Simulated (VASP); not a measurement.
# Li2BiO3 (Cmmm) in VASP: notebook, part 2 of 2

VASP 6.6.1.

### Step 3. Single point, PBEsol (strained and moved within a subgroup)

Input file INCAR:

```
ALGO     = Normal         # electronic algorithm
EDIFF    = 1E-7           # SCF threshold, eV
ENCUT    = 520            # plane-wave cutoff, eV
GGA      = PS             # functional
ISIF     = 2              # what is computed and relaxed
ISMEAR   = 0              # smearing method
LASPH    = True           # aspherical terms in the spheres
LCHARG   = True           # write CHGCAR
LELF     = True           # ELF
LREAL    = False          # projectors in reciprocal space
LVHAR    = True         
LWAVE    = False          # write WAVECAR
NBANDS   = 28             # bands
NELM     = 100            # most SCF steps
PREC     = Accurate       # precision mode
SIGMA    = 0.1            # smearing width, eV
```

Input file KPOINTS:

```
k-points
0
Gamma
  10 10 10
```

Input file POSCAR:

```
Li2BiO3
1.0
    2.1157397964     -5.0270422962      0.0000000000
    2.1157397964      5.0270422962      0.0000000000
    0.0000000000      0.0000000000      3.4862306969
Li Bi O
2 1 3
Direct
    0.6608058789      0.3391941211      0.5000000000
    0.3447587668      0.6552412332      0.5000000000
   -0.0044108497      0.0044108497      0.0000000000
    0.1375873212      0.8624126788      0.5000000000
    0.8522284472      0.1477715528      0.5000000000
    0.5090304357      0.4909695643      0.0000000000
```

Potentials or basis: VASP PAW PBE potentials, release 64 (Li_sv, Bi_d, O).

Command:

```sh
$ cat potpaw_PBE.64/Li_sv/POTCAR potpaw_PBE.64/Bi_d/POTCAR potpaw_PBE.64/O/POTCAR > POTCAR
$ mpirun -np 1 vasp_std > vasp.out
```

OUTCAR:

```text
EDIFF = 1E-7
   ENCUT = 520
   GGA = PS
   ISIF = 2
   ISMEAR = 0
   LASPH = True
   LREAL = False
   NELM = 100
   PREC = Accurate

 ion  position               nearest neighbor table
   1  0.661  0.339  0.500-   5 1.92   4 2.13   4 2.13   3 3.21   3 3.21   3 3.21   3 3.21
   2  0.345  0.655  0.500-   4 2.08   5 2.12   5 2.12   3 3.13   3 3.13   3 3.13   3 3.13
   3  0.996  0.004  0.000-   6 2.12   6 2.12   4 2.25   4 2.25   5 2.26   5 2.26   2 3.13   2 3.13
                             2 3.13   2 3.13   1 3.21   1 3.21   1 3.21   1 3.21
[... 957 lines left out ...]
  -------------------------------------------------------------------------------------
  Total        3.3355589     -0.7438414     -0.6018631      0.0000000      0.0000000      0.0000000
  in kB       72.0639869    -16.0705233    -13.0031154      0.0000000      0.0000000      0.0000000
  external PRESSURE =      14.3301161 kB  Pullay stress =       0.0000000 kB

 VOLUME and BASIS-vectors are now :
 -----------------------------------------------------------------------------
  energy-cutoff  :      520.00
  volume of cell :       74.16
      direct lattice vectors                 reciprocal lattice vectors
     2.115739796 -5.027042296  0.000000000     0.236323957 -0.099462063  0.000000000
     2.115739796  5.027042296  0.000000000     0.236323957  0.099462063  0.000000000
     0.000000000  0.000000000  3.486230697     0.000000000  0.000000000  0.286842750

 POSITION                                       TOTAL-FORCE (eV/Angst)
 -----------------------------------------------------------------------------------
      2.11574     -1.61676      1.74312         0.000000      0.111186      0.000000
      2.11574      1.56081      1.74312         0.000000      0.413876      0.000000
      2.11574     -4.98270      0.00000         0.000000     -0.537625      0.000000
      2.11574      3.64373      1.74312         0.000000     -0.449037      0.000000
      2.11574     -3.54133      1.74312         0.000000      0.090101      0.000000
      2.11574     -0.09079      0.00000         0.000000      0.371500      0.000000
 -----------------------------------------------------------------------------------
    total drift:                                0.000000      0.001302      0.000000

  FREE ENERGIE OF THE ION-ELECTRON SYSTEM (eV)
  ---------------------------------------------------
  free  energy   TOTEN  =       -32.9482011707 eV

  energy  without entropy=      -32.9424011227  energy(sigma->0) =      -32.94530115
```

OSZICAR:

```text
N       E                     dE             d eps       ncg     rms          rms(c)
DAV:   1     0.401504011552E+03    0.40150E+03   -0.19292E+04 10432   0.158E+03
DAV:   2     0.109312449597E+02   -0.39057E+03   -0.37288E+03 11304   0.444E+02
DAV:   3    -0.335684579330E+02   -0.44500E+02   -0.43805E+02 13292   0.146E+02
DAV:   4    -0.376727726793E+02   -0.41043E+01   -0.40769E+01 18280   0.332E+01
DAV:   5    -0.378272118185E+02   -0.15444E+00   -0.15424E+00 14344   0.587E+00    0.120E+01
DAV:   6    -0.330041388258E+02    0.48231E+01   -0.14762E+01 15388   0.563E+01    0.418E+00
DAV:   7    -0.330193377305E+02   -0.15199E-01   -0.21835E+00 11844   0.808E+00    0.266E+00
DAV:   8    -0.329568954797E+02    0.62442E-01   -0.27368E-01 13000   0.376E+00    0.915E-01
DAV:   9    -0.329499969936E+02    0.68985E-02   -0.54297E-02 15396   0.197E+00    0.464E-01
DAV:  10    -0.329474509767E+02    0.25460E-02   -0.26849E-02 12476   0.970E-01    0.185E-01
DAV:  11    -0.329481226646E+02   -0.67169E-03   -0.24725E-03 13768   0.430E-01    0.980E-02
DAV:  12    -0.329481720035E+02   -0.49339E-04   -0.44768E-04 12224   0.139E-01    0.314E-02
DAV:  13    -0.329481935310E+02   -0.21528E-04   -0.84281E-05 12284   0.565E-02    0.103E-02
DAV:  14    -0.329482003025E+02   -0.67715E-05   -0.14334E-05 12816   0.229E-02    0.428E-03
DAV:  15    -0.329482009982E+02   -0.69564E-06   -0.21384E-06 14560   0.994E-03    0.241E-03
DAV:  16    -0.329482011601E+02   -0.16195E-06   -0.44021E-07 10900   0.441E-03    0.622E-04
DAV:  17    -0.329482011707E+02   -0.10565E-07   -0.39224E-08  9264   0.165E-03
   1 F= -.32948201E+02 E0= -.32945301E+02  d E =-.580005E-02
```

Run time: 5.9 min. Hardware: 1 thread of AMD EPYC 9R45 (Zen 5), shared host; peak memory 0.43 GiB.

Results:

| Item | Value |
| --- | --- |
| Free energy | -32.9482 eV |
| Largest force | 0.538 eV/Å |
| Band gap on the k mesh | none (metal or under the smearing width) |

Forces on the atoms (eV/Å):
```
Li   0.000  0.111  0.000
Li   0.000  0.414  0.000
Bi   0.000 -0.538  0.000
O    0.000 -0.449  0.000
O    0.000  0.090  0.000
O    0.000  0.371  0.000
```

Caveat: the cutoff is under 1.25 times the usual one of these potentials, so pressure, stress and relaxed cells hold a basis-set (Pulay) error; the PAW data sets were made with another functional, which shifts forces and pressure a little; spin-orbit coupling is left out, which moves the levels of the heavy elements; an odd number of electrons without spin polarisation forces a metal; a magnetic or distorted state may lie lower.
